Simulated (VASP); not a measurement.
# CeTh2O6 (Immm) in VASP: a series of runs

CeTh2O6 is run at these levels: PBEsol; tasks: relaxation of shape and atoms at fixed volume.

Program: VASP 6.6.1. These are calculated values, not measurements. Logs are shortened: lines on timing, memory, paths and dates and some standing lists are left out, and cuts for length are marked.

## 1. The cell of the first run

Symmetry: Immm, No. 71, orthorhombic system. The conventional cell has a = 3.916 Å, b = 5.533 Å, c = 11.721 Å, α = 90.00°, β = 90.00°, γ = 90.00°. Ce (site symmetry mmm) has 8 O at 2.37 to 2.39 Å within 3.1 Å. Within 3.1 Å of O (site symmetry m) lie 1 Ce at 2.37 Å and 3 Th at 2.40 to 2.41 Å and 6 O at 2.75 to 2.79 Å. O (site symmetry m2m) has 2 Ce at 2.39 Å and 2 Th at 2.39 Å and 6 O at 2.73 to 2.80 Å within 3.2 Å. Th (site symmetry mm2) has 8 O at 2.39 to 2.41 Å within 3.2 Å.

## 2. Relaxation of shape and atoms at fixed volume, PBEsol

Input file INCAR:

```
ALGO = Normal ; EDIFF = 1E-6
EDIFFG = -0.04 ; ENCUT = 600
GGA = PS ; IBRION = 2
ISIF = 4 ; ISMEAR = 0
LASPH = True ; LCHARG = False
LREAL = False ; LWAVE = False
NELM = 100 ; NSW = 60
PREC = Accurate ; SIGMA = 0.05
```

Input file KPOINTS:

```
k-points
0
Gamma
  6 6 6
```

Input file POSCAR:

```
CeTh2O6
1.0
   -1.9582395680      2.7666293932      5.8605663852
    1.9582395680     -2.7666293932      5.8605663852
    1.9582395680      2.7666293932     -5.8605663852
Ce O Th
1 6 2
Direct
    0.0000000000      0.5000000000      0.5000000000
    0.5866468955      0.3349860417      0.2516608537
    0.2469041291      0.0000000000      0.2469041291
    0.0833251880      0.3349860417      0.7483391463
    0.4133531045      0.6650139583      0.7483391463
    0.7530958709      0.0000000000      0.7530958709
    0.9166748120      0.6650139583      0.2516608537
    0.3343813101      0.8343813101      0.5000000000
    0.6656186899      0.1656186899      0.5000000000
```

Potentials or basis: VASP PAW PBE potentials, release 64 (Ce, O, Th).

The run is started by

```console
$ cat potpaw_PBE.64/Ce/POTCAR potpaw_PBE.64/O/POTCAR potpaw_PBE.64/Th/POTCAR > POTCAR
$ mpirun -np 1 vasp_std > vasp.out
```

OUTCAR:

```text
EDIFF = 1E-6
   EDIFFG = -0.04
   ENCUT = 600
   GGA = PS
   IBRION = 2
   ISIF = 4
   ISMEAR = 0
   LASPH = True
   LREAL = False
   NELM = 100
   NSW = 60
   PREC = Accurate

 ion  position               nearest neighbor table
   1  0.000  0.500  0.500-   2 2.37   5 2.37   4 2.37   7 2.37   6 2.39   3 2.39   3 2.39   6 2.39

   2  0.587  0.335  0.252-   1 2.37   8 2.40   8 2.40   9 2.41
   3  0.247  0.000  0.247-   1 2.39   1 2.39   9 2.39   8 2.39
   4  0.083  0.335  0.748-   1 2.37   8 2.40   8 2.40   9 2.41
   5  0.413  0.665  0.748-   1 2.37   9 2.40   9 2.40   8 2.41
   6  0.753  0.000  0.753-   1 2.39   1 2.39   9 2.39   8 2.39
   7  0.917  0.665  0.252-   1 2.37   9 2.40   9 2.40   8 2.41
   8  0.334  0.834  0.500-   3 2.39   6 2.39   4 2.40   4 2.40   2 2.40   2 2.40   7 2.41   5 2.41

   9  0.666  0.166  0.500-   3 2.39   6 2.39   7 2.40   7 2.40   5 2.40   5 2.40   4 2.41   2 2.41

  LATTYP: Found a body centered orthorhombic cell.
 ALAT       =     3.9164791360
 B/A-ratio  =     1.4128145700
 C/A-ratio  =     2.9927729380

  Lattice vectors:

 A1 = (  -1.9582395680,   2.7666293932,   5.8605663852)
 A2 = (   1.9582395680,  -2.7666293932,   5.8605663852)
 A3 = (   1.9582395680,   2.7666293932,  -5.8605663852)

Analysis of symmetry for initial positions (statically):
=====================================================================
 Subroutine PRICEL returns:
 Original cell was already a primitive cell.

 Routine SETGRP: Setting up the symmetry group for a
 body centered orthorhombic supercell.

 Subroutine GETGRP returns: Found  8 space group operations
 (whereof  8 operations were pure point group operations)
 out of a pool of  8 trial point group operations.

The static configuration has the point symmetry D_2h.

Analysis of symmetry for dynamics (positions and initial velocities):
=====================================================================
 Subroutine PRICEL returns:
 Original cell was already a primitive cell.

 Routine SETGRP: Setting up the symmetry group for a
 body centered orthorhombic supercell.

 Subroutine GETGRP returns: Found  8 space group operations
 (whereof  8 operations were pure point group operations)
 out of a pool of  8 trial point group operations.

The dynamic configuration has the point symmetry D_2h.

 Subroutine INISYM returns: Found  8 space group operations
 (whereof  8 operations are pure point group operations),
 and found     1 'primitive' translations

----------------------------------------------------------------------------------------

                                     Primitive cell

  volume of cell :     127.0037

  direct lattice vectors                    reciprocal lattice vectors
    -1.958239568  2.766629393  5.860566385     0.000000000  0.180725326  0.085315986
     1.958239568 -2.766629393  5.860566385     0.255331374  0.000000000  0.085315986
     1.958239568  2.766629393 -5.860566385     0.255331374  0.180725326  0.000000000

  length of vectors
     6.770168296  6.770168296  6.770168296     0.199851097  0.269207965  0.312819044

  position of ions in fractional coordinates (direct lattice)
     0.000000000  0.500000000  0.500000000
     0.586646896  0.334986042  0.251660854
     0.246904129  0.000000000  0.246904129
     0.083325188  0.334986042  0.748339146
     0.413353104  0.665013958  0.748339146
     0.753095871  0.000000000  0.753095871
     0.916674812  0.665013958  0.251660854
     0.334381310  0.834381310  0.500000000
     0.665618690  0.165618690  0.500000000

  ion indices of the primitive-cell ions
   primitive index   ion index
                 1           1
                 2           2
                 3           3
                 4           4
                 5           5
                 6           6
                 7           7
                 8           8
                 9           9

----------------------------------------------------------------------------------------

 KPOINTS: k-points

Automatic generation of k-mesh.
 Grid dimensions read from file:
 generate k-points for:    6    6    6

 Generating k-lattice:

[... 51 lines left out ...]
 SYSTEM =  unknown system
   PREC   = accura    normal or accurate (medium, high low for compatibility)
   ISTART =      0    job   : 0-new  1-cont  2-samecut
   ICHARG =      2    charge: 1-file 2-atom 10-const
   ISPIN  =      1    spin polarized calculation?
   LNONCOLLINEAR =      F non collinear calculations
   LSORBIT =      F    spin-orbit coupling
   LASPH  =      T    aspherical Exc in radial PAW
   ENCUT  =  600.0 eV  44.10 Ry    6.64 a.u.  13.52 13.52 13.52*2*pi/ulx,y,z
   NELM   =    100;   NELMIN=  2; NELMDL= -5     # of ELM steps
   EDIFF  = 0.1E-05   stopping-criterion for ELM
   LREAL  =      F    real-space projection
   EDIFFG = -.4E-01   stopping-criterion for IOM
   NSW    =     60    number of steps for IOM
   IBRION =      2    ionic relax: 0-MD 1-quasi-New 2-CG
   NFREE  =      1    steps in history (QN), initial steepest desc. (CG)
   ISIF   =      4    stress and relaxation
   ISYM   =      2    0-nonsym 1-usesym 2-fastsym
   POTIM  = 0.5000    time-step for ionic-motion
   TEBEG  =    0.0;   TEEND  =   0.0 temperature during run
   PSTRESS=    0.0 pullay stress
   NELECT =      72.0000    total number of electrons
   NUPDOWN=      -1.0000    fix difference up-down
   EMIN   =  10.00;   EMAX   =-10.00  energy-range for DOS
   EFERMI =   0.00;   METHOD = LEGACY
   ISMEAR =     0;   SIGMA  =   0.05  broadening in eV -4-tet -1-fermi 0-gaus
   EFERMI_NEDOS =   21; number of points for ismear=-14 and -15
   IALGO  =     38    algorithm
   IMIX   =      4    mixing-type and parameters
     AMIX     =   0.40;   BMIX     =  1.00
     AMIX_MAG =   1.60;   BMIX_MAG =  1.00
  volume/ion in A,a.u.               =      14.11        95.23
  Fermi-wavevector in a.u.,A,eV,Ry     =   1.354920  2.560427 24.977673  1.835807
  Thomas-Fermi vector in A             =   2.482051
   LORBIT       =      0    0 simple, 1 ext, 2 COOP (PROOUT), +10 PAW based schemes
   GGA     = PS    functional components
   LHFCALC =     F    Hartree Fock is set to
   AEXX    =    0.0000 exact exchange contribution
   IVDW    =     0    specifies the selected vdW correction
   LEPSILON=     F    determine dielectric tensor
   LRPA    =     F    only Hartree local field effects (RPA)
 conjugate gradient relaxation of ions
 non-spin polarized calculation
 Gauss-broadening in eV      SIGMA  =   0.05
  energy-cutoff  :      600.00
  volume of cell :      127.00
 maximum number of plane-waves:      4259
   NGX = 27   NGY = 27   NGZ = 27

--------------------------------------- Ionic step        1  -------------------------------------------

 number of electron      71.9999999 magnetization

 Free energy of the ion-electron system (eV)
  ---------------------------------------------------
  ext. energy  EPLUGINS =         0.00000000
  ---------------------------------------------------
  free energy    TOTEN  =       -88.34165798 eV

  energy without entropy =      -88.34165798  energy(sigma->0) =      -88.34165798

------------------------ aborting loop because EDIFF is reached ----------------------------------------

  FORCE on cell =-STRESS in cart. coord.  units (eV):
  Direction    XX          YY          ZZ          XY          YZ          ZX
  --------------------------------------------------------------------------------------
  -------------------------------------------------------------------------------------
  Total       -2.2394267     -2.2836056     -2.1103571      0.0000000      0.0000000      0.0000000
  in kB      -28.2508189    -28.8081454    -26.6225799      0.0000000      0.0000000      0.0000000
  external PRESSURE =     -27.8938481 kB  Pullay stress =       0.0000000 kB

 VOLUME and BASIS-vectors are now :
 -----------------------------------------------------------------------------
  energy-cutoff  :      600.00
  volume of cell :      127.00
      direct lattice vectors                 reciprocal lattice vectors
    -1.958239568  2.766629393  5.860566385     0.000000000  0.180725326  0.085315986
     1.958239568 -2.766629393  5.860566385     0.255331374  0.000000000  0.085315986
     1.958239568  2.766629393 -5.860566385     0.255331374  0.180725326  0.000000000

 POSITION                                       TOTAL-FORCE (eV/Angst)
 -----------------------------------------------------------------------------------
      1.95824      0.00000      0.00000        -0.000000     -0.000000      0.000000
     -0.00000      1.39250      3.92642        -0.000000      0.047278      0.052128
      0.00000      1.36618      0.00000        -0.000000     -0.112417      0.000000
      1.95824      1.37412     -1.93415         0.000000     -0.047278      0.052128
      1.95824      1.37412      1.93415         0.000000     -0.047278     -0.052128
      0.00000      4.16707      0.00000         0.000000      0.112417      0.000000
      0.00000      1.39250      7.79472        -0.000000      0.047278     -0.052128
      1.95824      0.00000      3.91933        -0.000000     -0.000000     -0.033694
     -0.00000      2.76663      1.94124        -0.000000      0.000000      0.033694
 -----------------------------------------------------------------------------------
    total drift:                               -0.000000     -0.000000      0.000000

  FREE ENERGIE OF THE ION-ELECTRON SYSTEM (eV)
  ---------------------------------------------------
  free  energy   TOTEN  =       -88.3416579767 eV

  energy  without entropy=      -88.3416579767  energy(sigma->0) =      -88.34165798

--------------------------------------- Ionic step        2  -------------------------------------------

 number of electron      71.9999999 magnetization

 Free energy of the ion-electron system (eV)
  ---------------------------------------------------
  ext. energy  EPLUGINS =         0.00000000
  ---------------------------------------------------
  free energy    TOTEN  =       -88.34311343 eV

  energy without entropy =      -88.34311343  energy(sigma->0) =      -88.34311343

 E-fermi :   5.0565     XC(G=0): -11.4241

 val. band max:        4.7542119208   @ k =  -0.1667  -0.1667   0.1667
 cond. band min:       6.6602803992   @ k =   0.0000   0.5000  -0.0000
 fundamental gap:      1.9060684784
 Fermi energy:         5.0565433508

 k-point     1 :       0.0000    0.0000    0.0000
  band No.  band energies     occupation
      1     -31.4908      2.00000
      2     -31.3846      2.00000
      3     -27.6288      2.00000
      4     -13.1445      2.00000
      5     -13.1137      2.00000
      6     -12.8614      2.00000
[... 1093 lines left out ...]
     42       6.9666      0.00000
     43       7.4794      0.00000

 [... further k-points ...]

------------------------ aborting loop because EDIFF is reached ----------------------------------------

  FORCE on cell =-STRESS in cart. coord.  units (eV):
  Direction    XX          YY          ZZ          XY          YZ          ZX
  --------------------------------------------------------------------------------------
  -------------------------------------------------------------------------------------
  Total       -1.9699753     -1.9437025     -1.9439771      0.0000000      0.0000000      0.0000000
  in kB      -24.8516356    -24.5201983    -24.5236635      0.0000000      0.0000000      0.0000000
  external PRESSURE =     -24.6318324 kB  Pullay stress =       0.0000000 kB

 VOLUME and BASIS-vectors are now :
 -----------------------------------------------------------------------------
  energy-cutoff  :      600.00
  volume of cell :      127.00
      direct lattice vectors                 reciprocal lattice vectors
    -1.957942695  2.765554795  5.863732551     0.000000000  0.180795550  0.085269919
     1.957942695 -2.765554795  5.863732551     0.255370089  0.000000000  0.085269919
     1.957942695  2.765554795 -5.863732551     0.255370089  0.180795550  0.000000000

 POSITION                                       TOTAL-FORCE (eV/Angst)
 -----------------------------------------------------------------------------------
      1.95794      0.00000      0.00000        -0.000000     -0.000000      0.000000
     -0.00000      1.39424      3.93105        -0.000000      0.012483      0.012348
      1.95794     -1.40532      5.86373        -0.000000     -0.031705      0.000000
      1.95794      1.37131     -1.93268         0.000000     -0.012483      0.012348
      1.95794      1.37131      1.93268         0.000000     -0.012483     -0.012348
      0.00000      4.17088      0.00000        -0.000000      0.031705     -0.000000
      0.00000      1.39424      7.79641         0.000000      0.012483     -0.012348
      1.95794     -0.00000      3.91982        -0.000000     -0.000000      0.020334
      0.00000      2.76555      1.94391         0.000000      0.000000     -0.020334
 -----------------------------------------------------------------------------------
    total drift:                                0.000000      0.000000     -0.000000

  FREE ENERGIE OF THE ION-ELECTRON SYSTEM (eV)
  ---------------------------------------------------
  free  energy   TOTEN  =       -88.3431134311 eV

  energy  without entropy=      -88.3431134311  energy(sigma->0) =      -88.34311343

 reached required accuracy - stopping structural energy minimisation
```

It took 33 min on 1 thread of Intel Xeon 6975P-C (Granite Rapids), shared host; peak memory 0.64 GiB.

Results:

```yaml
Free_energy: -88.3431 eV
Energy_gained_by_relaxing: 0.2 meV/atom
Ionic_steps: 2
Pressure_after_relaxing: -2.5 GPa
Largest_force_after_relaxing: 0.032 eV/Å
Band_gap_on_the_k_mesh: 1.91 eV (least direct gap 1.91 eV)
```

Forces on the atoms (eV/Å):
```
Ce   0.000  0.000  0.000
O    0.000  0.012  0.012
O    0.000 -0.032  0.000
O    0.000 -0.012  0.012
O    0.000 -0.012 -0.012
O    0.000  0.032  0.000
O    0.000  0.012 -0.012
Th   0.000  0.000  0.020
Th   0.000  0.000 -0.020
```

Step by step:
| step | energy change (eV) | largest force (eV/Å) | pressure (GPa) | volume (Å³) |
| --- | --- | --- | --- | --- |
| 1 | 0.0000 | 0.1124 | -2.79 | 127.00 |
| 2 | -0.0015 | 0.0317 | -2.46 | 127.00 |

Final structure:
```
Ce O Th
1.0
    -1.95794    2.76555    5.86373
     1.95794   -2.76555    5.86373
     1.95794    2.76555   -5.86373
Ce O Th
1 6 2
Direct
  0.00000 0.50000 0.50000
  0.58727 0.33520 0.25207
  0.24592 0.00000 0.24592
  0.08313 0.33520 0.74793
  0.41273 0.66480 0.74793
  0.75408 0.00000 0.75408
  0.91687 0.66480 0.25207
  0.33424 0.83424 0.50000
  0.66576 0.16576 0.50000
```

Caveat: the PAW data sets were made with another functional, which shifts forces and pressure a little; spin-orbit coupling is left out, which moves the levels of the heavy elements; without U or exact exchange the f levels are misplaced, which can shift volumes. A k mesh can miss the band edges.

## 3. Relaxation of shape and atoms at fixed volume, PBEsol

This run uses another cell than the first one, of 13.92 Å³/atom.

Input file INCAR:

```
PREC = Accurate
ENCUT = 600
EDIFF = 1E-6
ISMEAR = 0
SIGMA = 0.05
LREAL = False
LASPH = True
NELM = 100
ALGO = Normal
ISIF = 4
LWAVE = False
LCHARG = False
GGA = PS
IBRION = 2
NSW = 60
EDIFFG = -0.01
```

Input file KPOINTS:

```
Automatic mesh
0
Gamma
  6 6 6
```

Input file POSCAR:

```
CeTh2O6
1.0
   -1.9488627804      2.7529942498      5.8367637056
    1.9488627804     -2.7529942498      5.8367637056
    1.9488627804      2.7529942498     -5.8367637056
Ce O Th
1 6 2
Direct
    0.0000000000      0.5000000000      0.5000000000
    0.5875700424      0.3353031424      0.2522669000
    0.2454872577      0.0000000000      0.2454872577
    0.0830362425      0.3353031424      0.7477331000
    0.4124299576      0.6646968576      0.7477331000
    0.7545127423      0.0000000000      0.7545127423
    0.9169637575      0.6646968576      0.2522669000
    0.3343499038      0.8343499038      0.5000000000
    0.6656500962      0.1656500962      0.5000000000
```

Potentials or basis: VASP PAW PBE potentials, release 64 (Ce, O, Th).

The run is started by

```console
$ cat potpaw_PBE.64/Ce/POTCAR potpaw_PBE.64/O/POTCAR potpaw_PBE.64/Th/POTCAR > POTCAR
$ mpirun -np 1 vasp_std > vasp.out
```

Wall time 50 min (1 thread of Intel Xeon Platinum 8488C (Sapphire Rapids), shared host); peak memory 0.64 GiB.

It converged, with:

| Item | Value |
| --- | --- |
| Free energy | -88.3526 eV |
| Energy gained by relaxing | 0.0 meV/atom |
| Ionic steps | 2 |
| Pressure after relaxing | 0.2 GPa |
| Largest force after relaxing | 0.005 eV/Å |
| Band gap on the k mesh | 1.96 eV (least direct gap 1.97 eV) |

Forces in eV/Å, atoms in the order of the input:
```
Ce   0.000  0.000  0.000
O    0.000  0.000 -0.001
O    0.000 -0.002  0.000
O    0.000  0.000 -0.001
O    0.000  0.000  0.001
O    0.000  0.002  0.000
O    0.000  0.000  0.001
Th   0.000  0.000  0.005
Th   0.000  0.000 -0.005
```

Final structure:
```
Ce O Th
1.0
    -1.94873    2.75302    5.83713
     1.94873   -2.75302    5.83713
     1.94873    2.75302   -5.83713
Ce O Th
1 6 2
Cartesian
  0.0000 2.7530 5.8371
  0.0000 1.3894 3.9149
  1.9487 -1.4024 5.8371
  1.9487 1.3636 -1.9223
  1.9487 1.3636 1.9223
  1.9487 1.4024 5.8371
  0.0000 1.3894 7.7594
  1.9487 0.0000 3.9031
  0.0000 2.7530 1.9340
```

Levels at points of the mesh, in eV from the valence-band top:
```tsv
k point	band 32	band 33	band 34	band 35	band 36	band 37	band 38	band 39	band 40	band 41
(0.00, 0.00, 0.00)	-0.71	-0.71	-0.71	-0.26	-0.08	2.10	2.12	2.14	2.18	2.32
(0.50, 0.00, 0.00)	-0.79	-0.50	-0.49	-0.43	-0.43	2.08	2.13	2.16	2.19	2.26
(0.00, 0.50, 0.00)	-0.93	-0.82	-0.73	-0.21	-0.05	1.96	2.09	2.14	2.15	2.23
(0.50, 0.50, 0.00)	-0.83	-0.80	-0.78	-0.36	-0.25	1.97	1.99	2.14	2.18	2.25
(0.50, 0.50, 0.50)	-0.94	-0.92	-0.72	-0.31	-0.22	2.04	2.11	2.14	2.24	2.36
```

Caveat: the PAW data sets were made with another functional, which shifts forces and pressure a little; spin-orbit coupling is left out, which moves the levels of the heavy elements; without U or exact exchange the f levels are misplaced, which can shift volumes.
